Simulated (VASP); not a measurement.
# LiCl (P6_3mc) in VASP: single point with PBE

Aim: the single point of LiCl with PBE.

Program: VASP 6.6.1. These are calculated values, not measurements. Logs are shortened: lines on timing, memory, paths and dates and some standing lists are left out, and cuts for length are marked.

## Step 1: The cell of the first run

Symmetry: P6_3mc, No. 186, hexagonal system. The conventional cell has a = 3.925 Å, b = 3.925 Å, c = 6.357 Å, α = 90.00°, β = 90.00°, γ = 120.00°. Li (site symmetry 3m) has 4 Cl at 2.40 Å within 3.2 Å. Within 3.2 Å of Cl (site symmetry 3m) lie 4 Li at 2.40 Å.

## Step 2: Single point, PBE

INCAR reads:

```
SYSTEM = LiCl
ALGO     = Normal         ! electronic algorithm
EDIFF    = 1E-7           ! SCF threshold, eV
ENCUT    = 520            ! plane-wave cutoff, eV
GGA      = PE             ! functional
ISIF     = 2              ! what is computed and relaxed
ISMEAR   = 0              ! smearing method
LASPH    = .True.         ! aspherical terms in the spheres
LCHARG   = .False.        ! write CHGCAR
LREAL    = .False.        ! projectors in reciprocal space
LWAVE    = .False.        ! write WAVECAR
NBANDS   = 18             ! bands
NELM     = 60             ! most SCF steps
PREC     = Accurate       ! precision mode
SIGMA    = 0.01           ! smearing width, eV
```

KPOINTS reads:

```
k-points
0
Gamma
  7 7 4
  0 0 0
```

POSCAR reads:

```
LiCl
1.0
    3.9248822083      0.0000000000      0.0000000000
   -1.9624411042      3.3990476993      0.0000000000
    0.0000000000      0.0000000000      6.3571610000
Li Cl
2 2
Direct
    0.6666666667      0.3333333333      0.8760170000
    0.3333333333      0.6666666667      0.3760170000
    0.6666666667      0.3333333333      0.4989840000
    0.3333333333      0.6666666667      0.9989840000
```

Potentials or basis: VASP PAW PBE potentials, release 64 (Li_sv, Cl).

On the command line:

```
$ cat potpaw_PBE.64/Li_sv/POTCAR potpaw_PBE.64/Cl/POTCAR > POTCAR
$ mpirun -np 1 vasp_std > vasp.out
```

OUTCAR:

```text
SYSTEM = LiCl
   EDIFF = 1E-7
   ENCUT = 520
   GGA = PE
   ISIF = 2
   ISMEAR = 0
   LASPH = .True.
   LREAL = .False.
   NELM = 60
   PREC = Accurate

 ion  position               nearest neighbor table
   1  0.667  0.333  0.876-   3 2.40   4 2.40   4 2.40   4 2.40
   2  0.333  0.667  0.376-   4 2.40   3 2.40   3 2.40   3 2.40
   3  0.667  0.333  0.499-   1 2.40   2 2.40   2 2.40   2 2.40
   4  0.333  0.667  0.999-   2 2.40   1 2.40   1 2.40   1 2.40

  LATTYP: Found a hexagonal cell.
 ALAT       =     3.9248822083
 C/A-ratio  =     1.6197074619

  Lattice vectors:

 A1 = (   3.9248822083,   0.0000000000,   0.0000000000)
 A2 = (  -1.9624411042,   3.3990476993,   0.0000000000)
 A3 = (   0.0000000000,   0.0000000000,   6.3571610000)

Analysis of symmetry for initial positions (statically):
=====================================================================
 Subroutine PRICEL returns:
 Original cell was already a primitive cell.

 Routine SETGRP: Setting up the symmetry group for a
 hexagonal supercell.

 Subroutine GETGRP returns: Found 12 space group operations
 (whereof  6 operations were pure point group operations)
 out of a pool of 24 trial point group operations.

The static configuration has the point symmetry C_3v.
 The point group associated with its full space group is C_6v.

Analysis of symmetry for dynamics (positions and initial velocities):
=====================================================================
 Subroutine PRICEL returns:
 Original cell was already a primitive cell.

 Routine SETGRP: Setting up the symmetry group for a
 hexagonal supercell.

 Subroutine GETGRP returns: Found 12 space group operations
 (whereof  6 operations were pure point group operations)
 out of a pool of 24 trial point group operations.

The dynamic configuration has the point symmetry C_3v.
 The point group associated with its full space group is C_6v.

 Subroutine INISYM returns: Found 12 space group operations
 (whereof  6 operations are pure point group operations),
 and found     1 'primitive' translations

----------------------------------------------------------------------------------------

                                     Primitive cell

  volume of cell :      84.8100

  direct lattice vectors                    reciprocal lattice vectors
     3.924882208  0.000000000  0.000000000     0.254784716  0.147100025  0.000000000
    -1.962441104  3.399047699  0.000000000     0.000000000  0.294200049  0.000000000
     0.000000000  0.000000000  6.357161000     0.000000000  0.000000000  0.157302922

  length of vectors
     3.924882208  3.924882208  6.357161000     0.294200049  0.294200049  0.157302922

  position of ions in fractional coordinates (direct lattice)
     0.666666667  0.333333333  0.876017000
     0.333333333  0.666666667  0.376017000
     0.666666667  0.333333333  0.498984000
     0.333333333  0.666666667  0.998984000

  ion indices of the primitive-cell ions
   primitive index   ion index
                 1           1
                 2           2
                 3           3
                 4           4

----------------------------------------------------------------------------------------

 KPOINTS: k-points

Automatic generation of k-mesh.
 Grid dimensions read from file:
 generate k-points for:    7    7    4

 Generating k-lattice:

  Cartesian coordinates                     Fractional coordinates (reciprocal lattice)
     0.036397817  0.021014289  0.000000000     0.142857143 -0.000000000  0.000000000
     0.000000000  0.042028578  0.000000000     0.000000000  0.142857143  0.000000000
     0.000000000  0.000000000  0.039325730     0.000000000  0.000000000  0.250000000

  Length of vectors
     0.042028578  0.042028578  0.039325730

  Shift w.r.t. Gamma in fractional coordinates (k-lattice)
     0.000000000  0.000000000  0.000000000

 Subroutine IBZKPT returns following result:
 ===========================================

 Found     24 irreducible k-points:

 Following reciprocal coordinates:
            Coordinates               Weight
  0.000000  0.000000  0.000000      1.000000
  0.142857 -0.000000  0.000000      6.000000
  0.285714  0.000000  0.000000      6.000000
  0.428571  0.000000  0.000000      6.000000
  0.142857  0.142857  0.000000      6.000000
  0.285714  0.142857  0.000000     12.000000
[... 16 lines left out ...]
  0.428571  0.142857  0.500000      6.000000
  0.285714  0.285714  0.500000      6.000000
   k-points           NKPTS =     24   k-points in BZ     NKDIM =     24   number of bands    NBANDS=     18
   number of dos      NEDOS =    301   number of ions     NIONS =      4
   total plane-waves  NPLWV =  43200
   dimension x,y,z NGX =    30 NGY =   30 NGZ =   48
   dimension x,y,z NGXF=    60 NGYF=   60 NGZF=   96
   ions per type =               2   2
   NGX,Y,Z   is equivalent  to a cutoff of  12.71, 12.71, 12.55 a.u.
   NGXF,Y,Z  is equivalent  to a cutoff of  25.41, 25.41, 25.10 a.u.
 SYSTEM =  LiCl
   PREC   = accura    normal or accurate (medium, high low for compatibility)
   ISTART =      0    job   : 0-new  1-cont  2-samecut
   ICHARG =      2    charge: 1-file 2-atom 10-const
   ISPIN  =      1    spin polarized calculation?
   LNONCOLLINEAR =      F non collinear calculations
   LSORBIT =      F    spin-orbit coupling
   LASPH  =      T    aspherical Exc in radial PAW
   ENCUT  =  520.0 eV  38.22 Ry    6.18 a.u.   7.30  7.30 11.82*2*pi/ulx,y,z
   NELM   =     60;   NELMIN=  2; NELMDL= -5     # of ELM steps
   EDIFF  = 0.1E-06   stopping-criterion for ELM
   LREAL  =      F    real-space projection
   EDIFFG = 0.1E-05   stopping-criterion for IOM
   NSW    =      0    number of steps for IOM
   IBRION =     -1    ionic relax: 0-MD 1-quasi-New 2-CG
   NFREE  =      0    steps in history (QN), initial steepest desc. (CG)
   ISIF   =      2    stress and relaxation
   ISYM   =      2    0-nonsym 1-usesym 2-fastsym
   POTIM  = 0.5000    time-step for ionic-motion
   TEBEG  =    0.0;   TEEND  =   0.0 temperature during run
   PSTRESS=    0.0 pullay stress
   NELECT =      20.0000    total number of electrons
   NUPDOWN=      -1.0000    fix difference up-down
   EMIN   =  10.00;   EMAX   =-10.00  energy-range for DOS
   EFERMI =   0.00;   METHOD = LEGACY
   ISMEAR =     0;   SIGMA  =   0.01  broadening in eV -4-tet -1-fermi 0-gaus
   EFERMI_NEDOS =   21; number of points for ismear=-14 and -15
   IALGO  =     38    algorithm
   IMIX   =      4    mixing-type and parameters
     AMIX     =   0.40;   BMIX     =  1.00
     AMIX_MAG =   1.60;   BMIX_MAG =  1.00
  volume/ion in A,a.u.               =      21.20       143.08
  Fermi-wavevector in a.u.,A,eV,Ry     =   1.011430  1.911325 13.918631  1.022990
  Thomas-Fermi vector in A             =   2.144479
   LORBIT       =      0    0 simple, 1 ext, 2 COOP (PROOUT), +10 PAW based schemes
   GGA     = PE    functional components
   LHFCALC =     F    Hartree Fock is set to
   AEXX    =    0.0000 exact exchange contribution
   IVDW    =     0    specifies the selected vdW correction
   LEPSILON=     F    determine dielectric tensor
   LRPA    =     F    only Hartree local field effects (RPA)
 non-spin polarized calculation
 Gauss-broadening in eV      SIGMA  =   0.01
  energy-cutoff  :      520.00
  volume of cell :       84.81
 maximum number of plane-waves:      2316
 NGX is ok and might be reduce to    30
   NGX = 15   NGY = 15   NGZ = 23

 number of electron      19.9999995 magnetization

 Free energy of the ion-electron system (eV)
  ---------------------------------------------------
  ext. energy  EPLUGINS =         0.00000000
  ---------------------------------------------------
  free energy    TOTEN  =       -14.87125385 eV

  energy without entropy =      -14.87125385  energy(sigma->0) =      -14.87125385

 E-fermi :  -1.1855     XC(G=0):  -7.5741

 val. band max:       -1.3439561192   @ k =   0.0000   0.0000   0.0000
 cond. band min:       4.5969471599   @ k =   0.0000   0.0000   0.0000
 fundamental gap:      5.9409032792
 Fermi energy:        -1.1854726478

 k-point     1 :       0.0000    0.0000    0.0000
  band No.  band energies     occupation
      1     -44.2842      2.00000
      2     -44.2828      2.00000
      3     -14.0163      2.00000
      4     -13.7361      2.00000
      5      -3.2965      2.00000
      6      -1.6636      2.00000
[... 10 lines left out ...]
     17       9.5850      0.00000
     18       9.5850      0.00000

 k-point     2 :       0.1429   -0.0000    0.0000
  band No.  band energies     occupation
      1     -44.2840      2.00000
      2     -44.2827      2.00000
      3     -13.9738      2.00000
      4     -13.7167      2.00000
      5      -3.1943      2.00000
      6      -1.9524      2.00000
[... 10 lines left out ...]
     17       9.7790      0.00000
     18       9.9673      0.00000

 k-point     3 :       0.2857    0.0000    0.0000
  band No.  band energies     occupation
      1     -44.2834      2.00000
      2     -44.2825      2.00000
      3     -13.8696      2.00000
      4     -13.6781      2.00000
      5      -2.9463      2.00000
      6      -2.5379      2.00000
[... 10 lines left out ...]
     17       9.9568      0.00000
     18      10.7232      0.00000

 k-point     4 :       0.4286    0.0000    0.0000
  band No.  band energies     occupation
      1     -44.2830      2.00000
      2     -44.2824      2.00000
      3     -13.7681      2.00000
      4     -13.6614      2.00000
      5      -3.0861      2.00000
      6      -2.6249      2.00000
[... 10 lines left out ...]
     17      10.4327      0.00000
     18      11.5251      0.00000

 k-point     5 :       0.1429    0.1429    0.0000
  band No.  band energies     occupation
      1     -44.2836      2.00000
      2     -44.2826      2.00000
      3     -13.9002      2.00000
      4     -13.6877      2.00000
      5      -3.0091      2.00000
      6      -2.2915      2.00000
[... 10 lines left out ...]
     17       9.8937      0.00000
     18      10.2609      0.00000

 k-point     6 :       0.2857    0.1429    0.0000
  band No.  band energies     occupation
      1     -44.2831      2.00000
      2     -44.2825      2.00000
      3     -13.7946      2.00000
      4     -13.6615      2.00000
      5      -2.8934      2.00000
      6      -2.6656      2.00000
[... 307 lines left out ...]
 k-point    21 :       0.1429    0.1429    0.5000
  band No.  band energies     occupation
      1     -44.2831      2.00000
      2     -44.2831      2.00000
      3     -13.7969      2.00000
      4     -13.7969      2.00000
      5      -2.6012      2.00000
      6      -2.6012      2.00000
[... 10 lines left out ...]
     17       9.8315      0.00000
     18       9.8315      0.00000

 k-point    22 :       0.2857    0.1429    0.5000
  band No.  band energies     occupation
      1     -44.2828      2.00000
      2     -44.2828      2.00000
      3     -13.7293      2.00000
      4     -13.7293      2.00000
      5      -2.8802      2.00000
      6      -2.8802      2.00000
[... 10 lines left out ...]
     17      10.3787      0.00000
     18      10.3787      0.00000

 k-point    23 :       0.4286    0.1429    0.5000
  band No.  band energies     occupation
      1     -44.2826      2.00000
      2     -44.2826      2.00000
      3     -13.6986      2.00000
      4     -13.6986      2.00000
      5      -3.0212      2.00000
      6      -3.0212      2.00000
[... 10 lines left out ...]
     17      10.9206      0.00000
     18      10.9206      0.00000

 k-point    24 :       0.2857    0.2857    0.5000
  band No.  band energies     occupation
      1     -44.2826      2.00000
      2     -44.2826      2.00000
      3     -13.6910      2.00000
      4     -13.6910      2.00000
      5      -2.8616      2.00000
      6      -2.8616      2.00000
[... 10 lines left out ...]
     17      10.6628      0.00000
     18      10.6628      0.00000

------------------------ aborting loop because EDIFF is reached ----------------------------------------

  FORCE on cell =-STRESS in cart. coord.  units (eV):
  Direction    XX          YY          ZZ          XY          YZ          ZX
  --------------------------------------------------------------------------------------
  -------------------------------------------------------------------------------------
  Total       -0.1426398     -0.1426398     -0.2166123      0.0000000     -0.0000000      0.0000000
  in kB       -2.6946618     -2.6946618     -4.0921026      0.0000000     -0.0000000      0.0000000
  external PRESSURE =      -3.1604754 kB  Pullay stress =       0.0000000 kB

 VOLUME and BASIS-vectors are now :
 -----------------------------------------------------------------------------
  energy-cutoff  :      520.00
  volume of cell :       84.81
      direct lattice vectors                 reciprocal lattice vectors
     3.924882208  0.000000000  0.000000000     0.254784716  0.147100025  0.000000000
    -1.962441104  3.399047699  0.000000000     0.000000000  0.294200049  0.000000000
     0.000000000  0.000000000  6.357161000     0.000000000  0.000000000  0.157302922

 POSITION                                       TOTAL-FORCE (eV/Angst)
 -----------------------------------------------------------------------------------
      1.96244      1.13302      5.56898         0.000000     -0.000000      0.016205
     -0.00000      2.26603      2.39040        -0.000000      0.000000      0.016205
      1.96244      1.13302      3.17212         0.000000      0.000000     -0.016205
     -0.00000      2.26603      6.35070        -0.000000      0.000000     -0.016205
 -----------------------------------------------------------------------------------
    total drift:                                0.000000      0.000001     -0.000222

  FREE ENERGIE OF THE ION-ELECTRON SYSTEM (eV)
  ---------------------------------------------------
  free  energy   TOTEN  =       -14.8712538468 eV

  energy  without entropy=      -14.8712538468  energy(sigma->0) =      -14.87125385
```

Run time: 23 s. Hardware: 1 thread of AMD EPYC 7R13 (Zen 3), shared host; peak memory 0.16 GiB.

Results:

* Free energy: -14.8713 eV
* Largest force: 0.016 eV/Å
* Band gap on the k mesh: 5.94 eV

Forces in eV/Å, atoms in the order of the input:
```
Li   0.000  0.000  0.016
Li   0.000  0.000  0.016
Cl   0.000  0.000 -0.016
Cl   0.000  0.000 -0.016
```

Caveat: the cutoff is under 1.25 times the usual one of these potentials, so pressure, stress and relaxed cells hold a basis-set (Pulay) error.
